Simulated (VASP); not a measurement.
## BN: electronic free energy of the static lattice less the lowest against volume, fitted and tested on a withheld row

System: BN, 2 B and 2 N in the cell, space group P6_3/mmc. From the study “BN: structure and properties in VASP”.

Method: LDA; plane waves and PAW (B, N) (VASP 6.6.1). Settings shared by all rows: PAW datasets (B, N), PAW release LDA 64, 10×10×4 k-mesh, ENCUT 520 eV, ISMEAR 0, SIGMA 0.05 eV. The other levels ran on the cell relaxed with LDA, and without spin-orbit coupling unless named. Semilocal functionals usually underestimate gaps. The bonds form layers, and without a dispersion term the spacing between them, and what depends on it, is unreliable. No search among competing phases was made, and a listed structure need not be the one stable at ambient conditions. All values are for a static lattice at zero temperature.

Each row is one run; the cell is scaled evenly and the fractional positions agree within 0.0002.

The table, with one value held back:

```
volume (Å³/atom)  electronic free energy of the static lattice less the lowest (meV/atom)
          8.1628                                                                    28.09
          8.3365                                                                    12.22
          8.5101                                                                        ?
          8.6838                                                                     0.00
          8.8575                                                                     2.54
          9.0312                                                                    10.19
          9.2048                                                                    22.50
```

**Question.** What electronic free energy of the static lattice less the lowest should the row at volume = 8.5101 Å³/atom hold? Fit a suitable law to the other rows.

**Law.** Energy against volume follows the Birch–Murnaghan form, which is a polynomial in the Eulerian strain: third order, a cubic in t = (V/8.6838)^(−2/3) − 1. In symbols, E = c0 + c1 t + c2 t² + c3 t³, with electronic free energy of the static lattice less the lowest in meV/atom.

**Fit.** Least squares on 6 rows gives c0 = 0.0010484, c1 = 12.9475, c2 = 15694.1 and c3 = -3833.08.

```
volume (Å³/atom)          t  computed     fit  computed − fit
          8.1628    0.04211     28.09  28.090           0.000
          8.3365   0.027584     12.22  12.219           0.001
          8.6838          0      0.00   0.001          -0.001
          8.8575  -0.013117      2.54   2.540           0.000
          9.0312  -0.025812     10.19  10.189           0.001
          9.2048  -0.038099     22.50  22.500           0.000
```

The slope vanishes at t = -4.12e-4, so the minimum lies at V = 8.6838 × (1 + t)^(−3/2) = 8.689 Å³/atom. There B = V d²E/dV² = (4/9)(1 + t)² (d²E/dt²) / V = 257 GPa.

Shape and fractional positions are held, so this modulus can lie above that of a cell free to relax.

**Prediction.** At volume = 8.5101 Å³/atom, t = 0.013561, so the law predicts 3.053 meV/atom. The computed value is 3.05 meV/atom, within one unit of its last digit of the prediction. The row lies between fitted rows, so this is an interpolation. The miss is of the size of the rounding of the printed values.

Measured cost of this study's runs, whether or not they are used above (VASP, SCF, LDA, BN, 4 atoms, k-mesh 10×10×4, cutoff 520 eV): 7 runs, 6.8 to 9.4 s each, on 4 MPI ranks of Intel Xeon Platinum 8259CL at 2.50GHz (Skylake/Cascade Lake), shared host.

[Lines on the potential files, build, host, timing and source positions are cut from VASP's logs without a mark.]

[Logs are printed without paths, hosts, clocks, repeated set-up lines and the standing remarks that a program may print on its own settings, such as how far it seeks lower states.]

[Hosts, paths, dates, database ids (printed as entryN), source tags and the programs' standing remarks are cut or masked in the printed files.]

[A measured line is paired with the nearest computed mode of its activity, which favours agreement.]

[In band tables of VASP the shares of atoms and orbitals are scaled to a sum of 1 inside the atoms' spheres.]
